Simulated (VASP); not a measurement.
# A VASP study of ZrSi2W (PBEsol + D3): structure first, properties next, part 4 of 6

Wanted: the relaxed cell of ZrSi2W and its properties. The cell is invented: it takes the structure of a Materials Project entry for ZrWC2 (space group 166 there), with some of its atoms replaced by other elements, volume scaled by an estimate. It may not be a known or stable phase.

VASP 6.6.1, plane waves and PAW; the level of theory is named at each step.

Still holding for the runs below: The k-mesh is coarse for a metal.

So far. Step 5 (Bands along the symmetry lines (PBEsol + D3)): There is no gap at this level. Step 6 (Total and projected DOS (PBEsol + D3)): The finer mesh and the other smearing move the Fermi level by +0.01 eV from the 7×7×7 run, a small shift, which tests the Fermi level alone. Of the states within 0.3 eV of the Fermi level, the largest shares in the PAW spheres are W d 39 %, Zr d 16 % and Si p 8 %. The rest lies in smaller channels or between the spheres.

## 7. Band structure (PBEsol + D3 + SOC)

This step: PBEsol with D3, spin-orbit coupling; plane waves and PAW (W, Zr_sv, Si); invented cell (VASP 6.6.1).

The mesh alone shows little of the dispersion and can miss band extrema, so KPOINTS_OPT adds a path through the symmetry points after the self-consistent cycle. Spin-orbit coupling needs spinors and the noncollinear program, where each band holds one electron.

File INCAR:

```
SYSTEM = ZrSi2W
PREC = Accurate
ENCUT = 400
EDIFF = 1E-06
NELM = 100
ISMEAR = -1
SIGMA = 0.05
LREAL = .FALSE.
ALGO = Normal
GGA = PS
IVDW = 11
LNONCOLLINEAR = .TRUE.
MAGMOM = 0 0 0 0 0 0 0 0 0 0 0 0
NBANDS = 38
GGA_COMPAT = .FALSE.
LASPH = .TRUE.
LSORBIT = .TRUE.
LMAXMIX = 4
LORBIT = 11
LWAVE = .FALSE.
LCHARG = .FALSE.
KPAR = 2
```

File POSCAR:

```
ZrSi2W
1.0
    1.8182591658      1.0497722301      5.8541889799
   -1.8182591658      1.0497722301      5.8541889799
    0.0000000000     -2.0995455714      5.8541889878
W Zr Si
1 1 2
Direct
    0.5000000000      0.5000000000      0.5000000000
    0.0000000000      0.0000000000      0.0000000000
    0.2421426577      0.2421426577      0.2421426578
    0.7578573423      0.7578573423      0.7578573422
```

File KPOINTS:

```
Automatic mesh
0
Gamma
6 6 6
0 0 0
```

File KPOINTS_OPT:

```
Line mode
16
Line-mode
Reciprocal
  0.00000000   0.00000000   0.00000000 GAMMA
  0.50000000   0.00000000   0.00000000 L

  0.50000000   0.00000000   0.00000000 L
  0.50000000   0.18810375  -0.18810375 B1

  0.81189625   0.50000000   0.18810375 B
  0.50000000   0.50000000   0.50000000 Z

  0.50000000   0.50000000   0.50000000 Z
  0.00000000   0.00000000   0.00000000 GAMMA

  0.00000000   0.00000000   0.00000000 GAMMA
  0.34405187   0.00000000  -0.34405187 X

  0.65594813   0.34405187   0.00000000 Q
  0.50000000   0.50000000   0.00000000 F

  0.50000000   0.50000000   0.00000000 F
  0.65594813   0.65594813   0.18810375 P1

  0.65594813   0.65594813   0.18810375 P1
  0.50000000   0.50000000   0.50000000 Z

  0.50000000   0.00000000   0.00000000 L
  0.81189625   0.34405187   0.34405187 P
```

PAW data sets: W, Zr_sv and Si (PBE family, release 64).

On the command line:

```bash
mpirun -np 2 vasp_ncl
```

What it wrote:

```text
[... set-up lines as in an earlier step ...]
 entering main loop
       N       E                     dE             d eps       ncg     rms          rms(c)
DAV:   1     0.127152698953E+03    0.12715E+03   -0.10509E+04  2440   0.104E+03
DAV:   2    -0.261656509013E+02   -0.15332E+03   -0.14751E+03  2860   0.289E+02
DAV:   3    -0.370977888458E+02   -0.10932E+02   -0.10664E+02  4144   0.631E+01
DAV:   4    -0.376566516704E+02   -0.55886E+00   -0.55607E+00  3444   0.126E+01
DAV:   5    -0.376765612581E+02   -0.19910E-01   -0.19902E-01  3582   0.204E+00    0.287E+01
DAV:   6    -0.355037459677E+02    0.21728E+01   -0.74952E+00  3070   0.147E+01    0.995E+00
DAV:   7    -0.355105908359E+02   -0.68449E-02   -0.21659E+00  3510   0.843E+00    0.631E+00
DAV:   8    -0.353138360351E+02    0.19675E+00   -0.66887E-01  3252   0.479E+00    0.254E+00
DAV:   9    -0.353098224505E+02    0.40136E-02   -0.60039E-02  3310   0.163E+00    0.586E-01
DAV:  10    -0.353099157678E+02   -0.93317E-04   -0.14595E-03  3250   0.266E-01    0.315E-01
DAV:  11    -0.353098790773E+02    0.36691E-04   -0.30953E-04  3280   0.111E-01    0.159E-01
DAV:  12    -0.353098355946E+02    0.43483E-04   -0.17271E-04  3248   0.868E-02    0.133E-02
DAV:  13    -0.353098349498E+02    0.64482E-06   -0.15110E-05  3398   0.262E-02    0.721E-03
DAV:  14    -0.353098346603E+02    0.28946E-06   -0.82830E-07  2010   0.639E-03
   1 F= -.36445145E+02 E0= -.36437981E+02  d E =-.143289E-01  mag=    -0.0000    -0.0000    -0.0000
 Start KPOINTS_OPT (optional k-point list driver)
k-point batch [1-32\144]
       N       E                     dE             ncg
DAV:   1     0.210083261466E+04   -0.15871E+05     2448
DAV:   2    -0.282863372284E+04   -0.49295E+04     2778
DAV:   3    -0.320200538006E+04   -0.37337E+03     4184
DAV:   4    -0.321986733385E+04   -0.17862E+02     3482
DAV:   5    -0.322048016138E+04   -0.61283E+00     3598
DAV:   6    -0.322048970701E+04   -0.95456E-02     3454
DAV:   7    -0.322048988016E+04   -0.17315E-03     3548
DAV:   8    -0.322048988352E+04   -0.33572E-05     2742
DAV:   9    -0.322048988371E+04   -0.19301E-06     2320
[...]
k-point batch [129-144\144]
       N       E                     dE             ncg
DAV:   1     0.770326386946E+04   -0.11096E+05     1256
DAV:   2     0.537274641971E+04   -0.23305E+04     1356
DAV:   3     0.519763917921E+04   -0.17511E+03     2040
DAV:   4     0.518796547191E+04   -0.96737E+01     1728
DAV:   5     0.518764716613E+04   -0.31831E+00     1752
DAV:   6     0.518764079957E+04   -0.63666E-02     1760
DAV:   7     0.518764062284E+04   -0.17673E-03     1738
DAV:   8     0.518764061792E+04   -0.49171E-05     1512
DAV:   9     0.518764061770E+04   -0.22920E-06     1104
```

Run time: 14 min. Hardware: 2 MPI ranks of AMD EPYC 7R43, shared host; peak memory 1.1 GiB.

OUTCAR, selected parts (step 7):

```text
   k-points           NKPTS =     32   k-points in BZ     NKDIM =     32   number of bands    NBANDS=     38

   NELECT =      26.0000    total number of electrons

 E-fermi :   9.0356

 k-point     1 :       0.0000    0.0000    0.0000
  band No.  band energies     occupation
    ...
     24       7.9902      1.00000
     25       8.7978      0.99148
     26       8.7978      0.99147
     27       8.8392      0.98069
     28       8.8392      0.98069
     29      11.0142      0.00000
     30      11.0142      0.00000
     31      11.0554      0.00000
     32      11.0554      0.00000
     33      11.3085      0.00000
    ...

 Edisp (eV)   -1.13531

  Total      -0.01540    -0.01540    -0.09997     0.00000     0.00000     0.00000
  in kB      -0.36801    -0.36801    -2.38896     0.00000     0.00000     0.00000
  external pressure =       -1.04 kB  Pullay stress =        0.00 kB

 POSITION                                       TOTAL-FORCE (eV/Angst)
 -----------------------------------------------------------------------------------
      0.00000     -0.00000      8.78128        -0.000000      0.000000     -0.000000
      0.00000      0.00000      0.00000         0.000000      0.000000     -0.000000
      0.00000     -0.00000      4.25265         0.000000     -0.000000      0.107006
      0.00000     -0.00000     13.30992         0.000000      0.000000     -0.107006
 -----------------------------------------------------------------------------------
    total drift:                               -0.000000     -0.000000     -0.000000

  FREE ENERGIE OF THE ION-ELECTRON SYSTEM (eV)
  ---------------------------------------------------
  free  energy   TOTEN  =       -36.4451453697 eV

  energy  without entropy=      -36.4308164495  energy(sigma->0) =      -36.43798091

 Spin-Orbit-Coupling matrix elements
 Ion:    1  E_soc:     -0.3304652
 Ion:    2  E_soc:     -0.1428797
 Ion:    3  E_soc:     -0.0012711
 Ion:    4  E_soc:     -0.0012711

 magnetization (x)
# of ion       s       p       d       tot
------------------------------------------
    1        0.000   0.000   0.000   0.000
    2        0.000   0.000  -0.000  -0.000
    3       -0.000  -0.000   0.000  -0.000
    4       -0.000  -0.000   0.000  -0.000
--------------------------------------------------
tot         -0.000  -0.000  -0.000  -0.000

 magnetization (y)
# of ion       s       p       d       tot
------------------------------------------
    1        0.000   0.000   0.000   0.000
    2       -0.000  -0.000  -0.000  -0.000
    3        0.000   0.000   0.000   0.000
    4        0.000   0.000   0.000   0.000
--------------------------------------------------
tot         -0.000  -0.000  -0.000  -0.000

 magnetization (z)
# of ion       s       p       d       tot
------------------------------------------
    1        0.000   0.000   0.000   0.000
    2        0.000   0.000   0.000   0.000
    3        0.000   0.000   0.000   0.000
    4        0.000   0.000   0.000   0.000
--------------------------------------------------
tot          0.000   0.000   0.000   0.000

[... 6 parts as in an earlier step ...]

[... 10 further parts left out ...]
```

LASPH is switched on together with spin-orbit coupling, so the change from the scalar run holds both.

This step gave:

```yaml
bands: 38
irreducible_k_points: 32
free_energy_toten: -36.45 eV
energy_at_zero_smearing: -36.44 eV
fermi_energy: 9.036 eV
pressure: -0.1042 GPa
```

On-site spin-orbit energy by atom:

```csv
atom,on-site spin-orbit energy (eV)
W1,-0.330
Zr2,-0.143
Si3,-0.001
Si4,-0.001
```

Electronic bands along the path, in eV, zero at the Fermi level; # counts the bands kept:

```csv
point,#15,#16,#17,#18,#19,#20,#21,#22
Γ,-1.05,-1.05,-0.24,-0.24,-0.20,-0.20,1.98,1.98
0.53 of the way,-1.90,-1.90,-0.61,-0.61,0.19,0.19,0.91,0.91
L,-1.90,-1.90,-0.13,-0.13,0.47,0.47,0.59,0.59
0.47 of the way,-2.49,-2.49,0.17,0.17,0.66,0.66,0.92,0.92
B1,-2.42,-2.42,-0.62,-0.62,0.82,0.82,1.07,1.07
jump to B,-2.42,-2.42,-0.62,-0.62,0.82,0.82,1.07,1.07
0.47 of the way,-1.56,-1.56,-0.87,-0.87,0.27,0.27,1.07,1.07
Z,-1.42,-1.42,-0.99,-0.99,-0.86,-0.86,0.81,0.81
0.47 of the way,-1.24,-1.24,-0.91,-0.91,-0.82,-0.82,1.33,1.33
Γ,-1.05,-1.05,-0.24,-0.24,-0.20,-0.20,1.98,1.98
0.53 of the way,-2.29,-2.29,-0.46,-0.46,0.44,0.44,1.58,1.58
X,-2.36,-2.36,-0.61,-0.61,0.85,0.85,1.16,1.16
jump to Q,-2.36,-2.36,-0.61,-0.61,0.85,0.85,1.16,1.16
0.47 of the way,-1.42,-1.42,-0.79,-0.79,0.73,0.73,0.97,0.97
F,-0.28,-0.28,0.18,0.18,0.21,0.21,0.73,0.73
0.47 of the way,-0.39,-0.39,0.12,0.12,0.21,0.21,0.75,0.75
P1,-0.69,-0.69,-0.06,-0.06,0.24,0.24,0.80,0.80
0.53 of the way,-1.71,-1.71,-0.73,-0.73,0.03,0.03,0.86,0.86
Z,-1.42,-1.42,-0.99,-0.99,-0.86,-0.86,0.81,0.81
jump to L,-1.90,-1.90,-0.13,-0.13,0.47,0.47,0.59,0.59
0.47 of the way,-1.53,-1.53,-0.23,-0.23,0.41,0.41,0.83,0.83
P,-0.69,-0.69,-0.06,-0.06,0.24,0.24,0.80,0.80
```

Of the projections kept (W, Zr, Si), the largest for each band there; the rest of the weight can lie on other orbitals:

```csv
point,#15,#16,#17,#18,#19,#20,#21,#22
Γ,W 0.62,W 0.62,Zr 0.65,Zr 0.65,Zr 0.68,Zr 0.68,Zr 0.72,Zr 0.72
L,Zr 0.52,Zr 0.52,W 0.75,W 0.75,W 0.99,W 0.99,Zr 0.75,Zr 0.75
B1,W 0.39,W 0.39,W 0.87,W 0.87,W 0.67,W 0.67,W 0.77,W 0.77
B,W 0.39,W 0.39,W 0.87,W 0.87,W 0.67,W 0.67,W 0.77,W 0.77
Z,Zr 0.72,Zr 0.72,W 0.99,W 0.99,W 0.98,W 0.98,Zr 0.97,Zr 0.97
Γ,W 0.62,W 0.62,Zr 0.65,Zr 0.65,Zr 0.68,Zr 0.68,Zr 0.72,Zr 0.72
```

Force by atom:

```csv
atom,x (eV/Å),y (eV/Å),z (eV/Å),size
W1,0.000,0.000,0.000,0.000
Zr2,0.000,0.000,0.000,0.000
Si3,0.000,0.000,0.107,0.107
Si4,0.000,0.000,-0.107,0.107
```

There is no gap at this level.

## 8. Volume scan with PBEsol + D3

This step: PBEsol with D3; plane waves and PAW (W, Zr_sv, Si); invented cell (VASP 6.6.1).

An equation of state needs energies on both sides of the minimum, all on one mesh and cutoff.

File INCAR:

```
SYSTEM = ZrSi2W
PREC = Accurate
ENCUT = 400
EDIFF = 1E-06
NELM = 100
ISMEAR = -1
SIGMA = 0.05
LREAL = .FALSE.
ALGO = Normal
GGA = PS
IVDW = 11
NBANDS = 19
LORBIT = 11
LWAVE = .FALSE.
LCHARG = .FALSE.
KPAR = 2
ISIF = 2
```

File POSCAR:

```
ZrSi2W
1.0
    1.7811414209      1.0283422939      5.7346822025
   -1.7811414209      1.0283422939      5.7346822025
    0.0000000000     -2.0566856764      5.7346822102
W Zr Si
1 1 2
Direct
    0.5000000000      0.5000000000      0.5000000000
    0.0000000000      0.0000000000      0.0000000000
    0.2421426577      0.2421426577      0.2421426578
    0.7578573423      0.7578573423      0.7578573422
```

File KPOINTS:

```
Automatic mesh
0
Gamma
7 7 7
0 0 0
```

On the command line:

```bash
mpirun -np 2 vasp_std
```

What it wrote:

```text
[... set-up lines as in an earlier step ...]
 entering main loop
       N       E                     dE             d eps       ncg     rms          rms(c)
DAV:   1     0.114186754589E+03    0.11419E+03   -0.11006E+04  1672   0.105E+03
DAV:   2    -0.292279053680E+02   -0.14341E+03   -0.13934E+03  2042   0.277E+02
DAV:   3    -0.368991229696E+02   -0.76712E+01   -0.75405E+01  2956   0.523E+01
DAV:   4    -0.370448236025E+02   -0.14570E+00   -0.14510E+00  2207   0.649E+00
DAV:   5    -0.370490560049E+02   -0.42324E-02   -0.42303E-02  2659   0.962E-01    0.315E+01
DAV:   6    -0.350521563066E+02    0.19969E+01   -0.79284E+00  2148   0.142E+01    0.117E+01
DAV:   7    -0.350794314780E+02   -0.27275E-01   -0.35531E+00  2363   0.847E+00    0.645E+00
DAV:   8    -0.348532556746E+02    0.22618E+00   -0.13130E+00  2235   0.502E+00    0.258E+00
DAV:   9    -0.348486986851E+02    0.45570E-02   -0.54783E-02  2059   0.163E+00    0.458E-01
DAV:  10    -0.348487344053E+02   -0.35720E-04   -0.12714E-03  2385   0.253E-01    0.252E-01
DAV:  11    -0.348487106276E+02    0.23778E-04   -0.23432E-04  2316   0.834E-02    0.265E-02
DAV:  12    -0.348487038209E+02    0.68067E-05   -0.50175E-05  2117   0.423E-02    0.917E-03
DAV:  13    -0.348487028917E+02    0.92913E-06   -0.30964E-06  1836   0.126E-02
   1 F= -.36064839E+02 E0= -.36057579E+02  d E =-.145199E-01
```

The job ended after 59 s (2 MPI ranks; peak memory 0.47 GiB).

OUTCAR, selected parts (step 8):

```text
   ENCUT  =  400.0 eV  29.40 Ry    5.42 a.u.   9.94  9.94  9.94*2*pi/ulx,y,z

   NELECT =      26.0000    total number of electrons

 E-fermi :   9.7577

 k-point     1 :       0.0000    0.0000    0.0000
  band No.  band energies     occupation
    ...
     10       8.1603      2.00000
     11       8.1603      2.00000
     12       8.5415      2.00000
     13       9.4902      1.99055
     14       9.4902      1.99055
     15      11.9337      0.00000
     16      11.9337      0.00000
     17      12.3780      0.00000
     18      12.3780      0.00000
     19      12.6699      0.00000

 Edisp (eV)   -1.21614

  Total       4.69943     4.69943     4.42971     0.00000    -0.00000     0.00000
  in kB     119.46996   119.47000   112.61325     0.00000    -0.00001     0.00000
  external pressure =      117.18 kB  Pullay stress =        0.00 kB

 POSITION                                       TOTAL-FORCE (eV/Angst)
 -----------------------------------------------------------------------------------
      0.00000     -0.00000      8.60202         0.000000      0.000000     -0.000000
      0.00000      0.00000      0.00000         0.000000      0.000000      0.000000
      0.00000     -0.00000      4.16583         0.000000     -0.000000      0.246465
      0.00000     -0.00000     13.03821         0.000000      0.000000     -0.246465
 -----------------------------------------------------------------------------------
    total drift:                               -0.000000      0.000000     -0.000000

  FREE ENERGIE OF THE ION-ELECTRON SYSTEM (eV)
  ---------------------------------------------------
  free  energy   TOTEN  =       -36.0648387486 eV

  energy  without entropy=      -36.0503188378  energy(sigma->0) =      -36.05757879

[... 2 parts as in an earlier step ...]

[... 14 further parts left out ...]
```

The scan keeps the cell's shape and the fractional positions fixed.

This step gave:

* SCF cycles: 13
* bands: 19
* irreducible k-points: 44
* free energy (TOTEN): -36.06 eV
* energy at zero smearing: -36.06 eV
* Fermi energy: 9.758 eV
* pressure: 11.72 GPa

Force by atom:

```csv
atom,x (eV/Å),y (eV/Å),z (eV/Å),size
W1,0.000,0.000,0.000,0.000
Zr2,0.000,0.000,0.000,0.000
Si3,0.000,0.000,0.246,0.246
Si4,0.000,0.000,-0.246,0.246
```

The pressure here is 11.72 GPa.

## 9. Volume scan with PBEsol + D3 (run 2)

INCAR is that of step 8.

File POSCAR:

```
ZrSi2W
1.0
    1.7936850836      1.0355843797      5.7750686191
   -1.7936850836      1.0355843797      5.7750686191
    0.0000000000     -2.0711698555      5.7750686268
W Zr Si
1 1 2
Direct
    0.5000000000      0.5000000000      0.5000000000
    0.0000000000      0.0000000000      0.0000000000
    0.2421426577      0.2421426577      0.2421426578
    0.7578573423      0.7578573423      0.7578573422
```

KPOINTS is that of step 8.

On the command line:

```bash
mpirun -np 2 vasp_std
```

What it wrote:

```text
[... set-up lines as in an earlier step ...]
 entering main loop
       N       E                     dE             d eps       ncg     rms          rms(c)
DAV:   1     0.114396440794E+03    0.11440E+03   -0.10898E+04  1672   0.104E+03
DAV:   2    -0.294049806947E+02   -0.14380E+03   -0.13988E+03  2012   0.277E+02
DAV:   3    -0.370702109316E+02   -0.76652E+01   -0.75028E+01  2887   0.531E+01
DAV:   4    -0.372106146913E+02   -0.14040E+00   -0.13978E+00  2250   0.676E+00
DAV:   5    -0.372146876594E+02   -0.40730E-02   -0.40714E-02  2644   0.985E-01    0.303E+01
DAV:   6    -0.351647285955E+02    0.20500E+01   -0.84205E+00  2167   0.144E+01    0.110E+01
DAV:   7    -0.352060478538E+02   -0.41319E-01   -0.38175E+00  2342   0.858E+00    0.642E+00
DAV:   8    -0.349615616390E+02    0.24449E+00   -0.14093E+00  2271   0.508E+00    0.260E+00
DAV:   9    -0.349572974058E+02    0.42642E-02   -0.54255E-02  2073   0.160E+00    0.460E-01
DAV:  10    -0.349573334283E+02   -0.36022E-04   -0.13562E-03  2362   0.244E-01    0.260E-01
DAV:  11    -0.349573038426E+02    0.29586E-04   -0.30604E-04  2345   0.912E-02    0.184E-02
DAV:  12    -0.349572986118E+02    0.52308E-05   -0.46040E-05  2207   0.400E-02    0.842E-03
DAV:  13    -0.349572975702E+02    0.10417E-05   -0.37573E-06  1788   0.134E-02    0.366E-03
DAV:  14    -0.349572974146E+02    0.15555E-06   -0.34893E-07  1134   0.354E-03
   1 F= -.36145334E+02 E0= -.36138084E+02  d E =-.144993E-01
```

Elapsed: 89 s, on 2 MPI ranks; peak memory 0.46 GiB; 2.9 min of CPU time.

OUTCAR, selected parts (step 9):

```text
   ENCUT  =  400.0 eV  29.40 Ry    5.42 a.u.  10.01 10.01 10.01*2*pi/ulx,y,z

   NELECT =      26.0000    total number of electrons

 E-fermi :   9.4978

 k-point     1 :       0.0000    0.0000    0.0000
  band No.  band energies     occupation
    ...
     10       7.9602      2.00000
     11       7.9602      2.00000
     12       8.3323      2.00000
     13       9.2498      1.98608
     14       9.2498      1.98608
     15      11.6216      0.00000
     16      11.6216      0.00000
     17      12.0591      0.00000
     18      12.0591      0.00000
     19      12.3461      0.00000

 Edisp (eV)   -1.18804

  Total       3.02400     3.02401     2.86262     0.00000    -0.00000     0.00000
  in kB      75.27534    75.27536    71.25797     0.00000    -0.00000     0.00000
  external pressure =       73.94 kB  Pullay stress =        0.00 kB

 POSITION                                       TOTAL-FORCE (eV/Angst)
 -----------------------------------------------------------------------------------
      0.00000     -0.00000      8.66260         0.000000     -0.000000      0.000000
      0.00000      0.00000      0.00000        -0.000000     -0.000000      0.000000
      0.00000     -0.00000      4.19517        -0.000000     -0.000000      0.158880
      0.00000     -0.00000     13.13003        -0.000000      0.000000     -0.158880
 -----------------------------------------------------------------------------------
    total drift:                               -0.000000      0.000000     -0.000000

  FREE ENERGIE OF THE ION-ELECTRON SYSTEM (eV)
  ---------------------------------------------------
  free  energy   TOTEN  =       -36.1453341249 eV

  energy  without entropy=      -36.1308347882  energy(sigma->0) =      -36.13808446

[... 3 parts as in an earlier step ...]

[... 13 further parts left out ...]
```

This step gave:

```yaml
scf_cycles: 14
free_energy_toten: -36.15 eV
energy_at_zero_smearing: -36.14 eV
fermi_energy: 9.498 eV
pressure: 7.394 GPa
```

Force by atom:

```csv
atom,x (eV/Å),y (eV/Å),z (eV/Å),size
W1,0.000,0.000,0.000,0.000
Zr2,0.000,0.000,0.000,0.000
Si3,0.000,0.000,0.159,0.159
Si4,0.000,0.000,-0.159,0.159
```

The pressure falls from 11.72 to 7.39 GPa.

The run ends at a pressure of 7.39 GPa, with forces up to 0.16 eV/Å.

[end of part 4 of 6]

[Lines on the potential files, build, host, timing and source positions are cut from VASP's logs without a mark.]

[Logs are printed without paths, hosts, clocks, repeated set-up lines and the standing remarks that a program may print on its own settings, such as how far it seeks lower states.]

[Hosts, paths, dates, database ids (printed as entryN), source tags and the programs' standing remarks are cut or masked in the printed files.]

[A measured line is paired with the nearest computed mode of its activity, which favours agreement.]

[In band tables of VASP the shares of atoms and orbitals are scaled to a sum of 1 inside the atoms' spheres.]
